In the transverse optical (TO) mode of zincblende InAs at the zone centre, the indium sublattice moves against the arsenic one. The frequency is set by the reduced mass of the pair, which is known, and by the stiffness of the In–As bonds, which drops as the bonds lengthen. A calculation therefore needs both a good lattice and good forces, or errors in the two that offset each other.

The measured value comes from "Raman Scattering Study of Lattice Vibrations in the Type-II Superlattice InAs/InAs1-xSbx" (2017, doi:10.1103/PhysRevApplied.8.034028), where bulk InAs served as a reference.

| quantity, as the paper describes it | measured | unit | conditions | method | source |
| --- | --- | --- | --- | --- | --- |
| Raman mode: TO at Gamma | 217.4 | cm⁻¹ | room temperature | Raman, (110) backscattering, 532 nm | this paper |

Symmetry supports the assignment: the TO mode is allowed in backscattering from (110) and forbidden from (001), where the longitudinal (LO) mode appears at 238.5 cm⁻¹. Laser power was kept low to avoid heating. No error is stated for the frequency; one detector pixel spans 0.44 cm⁻¹. The "bulk" InAs appears to be a film grown on GaSb: it carries a growth number, and only InSb is listed as a wafer. The paper treats it as free of strain, and estimates that full strain to GaSb would lower the LO mode by only about 2 cm⁻¹.

The target is a miss of 3 % or less. That is about 7 cm⁻¹, a third of the gap between the TO and LO modes, so the mode can be identified safely. A tighter target would mean little, because temperature typically lowers optical modes by 1 to 3 %, as recalled, and the calculation has static nuclei.

The climb starts at LDA, the simplest functional. Ground-state forces are all this mode needs, and LDA usually gives them well, with bonds slightly too short. Its known weakness in InAs is the band gap, which it tends to close. The VASP run takes a cell already relaxed with LDA, checks it in a first step that ends at once, then displaces the atoms (`IBRION = 6`, with steps of 0.015 Å both ways from `NFREE = 2` and `POTIM`).

The input:

```
=== INCAR.step1 ===
SYSTEM = InAs
PREC = Accurate
ENCUT = 600
EDIFF = 1E-8
ISMEAR = 0
SIGMA = 0.03
LREAL = .FALSE.
LASPH = .TRUE.
NELM = 80
ALGO = Normal
ISIF = 3
LWAVE = .FALSE.
LCHARG = .FALSE.
IBRION = 2
NSW = 40
EDIFFG = -0.002
=== INCAR.step2 ===
SYSTEM = InAs
PREC = Accurate
ENCUT = 600
EDIFF = 1E-8
ISMEAR = 0
SIGMA = 0.03
LREAL = .FALSE.
LASPH = .TRUE.
NELM = 80
ALGO = Normal
ISIF = 2
LWAVE = .FALSE.
LCHARG = .FALSE.
IBRION = 6
NFREE = 2
POTIM = 0.015
NSW = 1
=== KPOINTS ===
regular mesh
0
G
  10 10 10
  0 0 0
=== POSCAR at the start ===
InAs
1.0
    0.0000000000      3.0160780147      3.0160780147
    3.0160780147      0.0000000000      3.0160780147
    3.0160780147      3.0160780147      0.0000000000
  In              As
     1     1
Direct
     0.0000000000000000    0.0000000000000000    0.0000000000000000
     0.2500000000000000    0.2500000000000000    0.2500000000000000
=== PAW datasets ===
In_d As (LDA set)
[the cell comes from an earlier relaxation]
```

Command:

```
cp INCAR.step1 INCAR
mpirun -np 1 vasp_std > vasp.out
cp CONTCAR POSCAR
cp INCAR.step2 INCAR
mpirun -np 1 vasp_std > vasp.out
```

Output ([...] marks what is left out):

```
--- OSZICAR ---
[last line of the first step]
   1 F= -.90290703E+01 E0= -.90290471E+01  d E =-.902907E+01
--- OUTCAR ---
 Subroutine INISYM returns: Found 24 space group operations
 Found     47 irreducible k-points:
   k-points           NKPTS =     47   k-points in BZ     NKDIM =     47   number of bands    NBANDS=     13
[...]
   1 f  =    6.380216 THz    40.088079 2PiTHz  212.821093 cm-1    26.386441 meV
   2 f  =    6.380216 THz    40.088079 2PiTHz  212.821093 cm-1    26.386441 meV
   3 f  =    6.380216 THz    40.088079 2PiTHz  212.821093 cm-1    26.386441 meV
   4 f/i=    0.002823 THz     0.017739 2PiTHz    0.094174 cm-1     0.011676 meV
   5 f/i=    0.002823 THz     0.017739 2PiTHz    0.094174 cm-1     0.011676 meV
   6 f/i=    0.002823 THz     0.017739 2PiTHz    0.094174 cm-1     0.011676 meV
```

It took 7.2 min of wall time (7.2 min of CPU time) on 1 MPI rank of AMD EPYC 7R13 (Zen 3), shared host; peak memory 0.35 GiB.

The frequency is read from the first three lines marked `f`. They are equal, as a T2 mode requires when no macroscopic field is included, and this makes the value the TO frequency. The three `f/i` lines are rigid translations and lie close to zero, as they should.

| quantity | level | computed | measured | computed − measured | CPU time in min (processor) |
| --- | --- | --- | --- | --- | --- |
| TO phonon at Γ (T2) (cm⁻¹) | LDA | 212.8 | 217.4 | −4.6 (−2.1 %) | 7.2 (EPYC 7R13) |

LDA meets the target, and the climb stops here. The agreement is only partly earned, however. The relaxed lattice constant is 6.032 Å, against 6.0584 Å given in the paper for bulk InAs. This makes the volume about 1 % too small and, with a Grüneisen parameter near 1, typical as recalled, the frequency about 1 % too high. Thermal softening beyond simple expansion would probably widen the remaining shortfall, since the calculation lacks it and already lies low.

The run also has a flaw: the cell is metallic on a mesh and with a narrow smearing chosen for a semiconductor. If the threefold level at the top of the valence band is partly filled, this very displacement splits it and lowers the energy, which softens the mode. The sign follows from theory; the size is unknown, and LDA runs on denser meshes at a fixed cell would show it. Spin–orbit coupling, also absent, raises the valence top and would not reopen the gap.

The next rungs should cure the short lattice (PBE, PBEsol) and the closed gap (r2SCAN).

| quantity | level | computed | measured | computed − measured | CPU time in min (processor) |
| --- | --- | --- | --- | --- | --- |
| TO phonon at Γ (T2) (cm⁻¹) | PBE | 197.2 | 217.4 | −20.2 (−9.3 %) | 22 (Xeon 8375C) |
|  | PBEsol | 207.0 |  | −10.4 (−4.8 %) | 12 (EPYC 7R13) |
|  | r2SCAN | 210.1 |  | −7.3 (−3.4 %) | 23 (Xeon 8488C) |

None of them lacks the TO row, and none meets the target. PBE and PBEsol are metallic too, on the same kind of mesh; r2SCAN keeps a gap, though of only 0.08 eV on the mesh, under three times the smearing width. Only the transverse mode was computed, so no level offers an LO mode to set beside the measured 238.5 cm⁻¹. Each phonon run took minutes, and the times do not separate the levels.

The lattice constants, 6.091 Å for PBEsol, 6.11 Å for r2SCAN and 6.188 Å for PBE, are all longer than the paper's value and probably explain much of the spread. From LDA to PBE the volume grows by 8 % and the frequency falls by 7 %, close to what a Grüneisen parameter near 1 predicts, and PBEsol fits the same trend. Scaled along this trend to the paper's lattice constant, all three would lie slightly more than 3 % low, so LDA would narrowly miss the target. On the same scaling r2SCAN would be about 1 % low. Its open gap may be the reason, but the functional changes as well, and the difference is too small for a ranking.

The choice that probably mattered most is to relax the cell separately for each functional (`ISIF = 3`): each then has its own lattice, and with it, on the trend above, most of the difference between LDA's near hit and PBE's miss of 20.2 cm⁻¹.

1 further measured value of the paper is not compared: no like quantity was computed, the conditions lie outside the computed range, the units could not be converted, or the value follows from others.
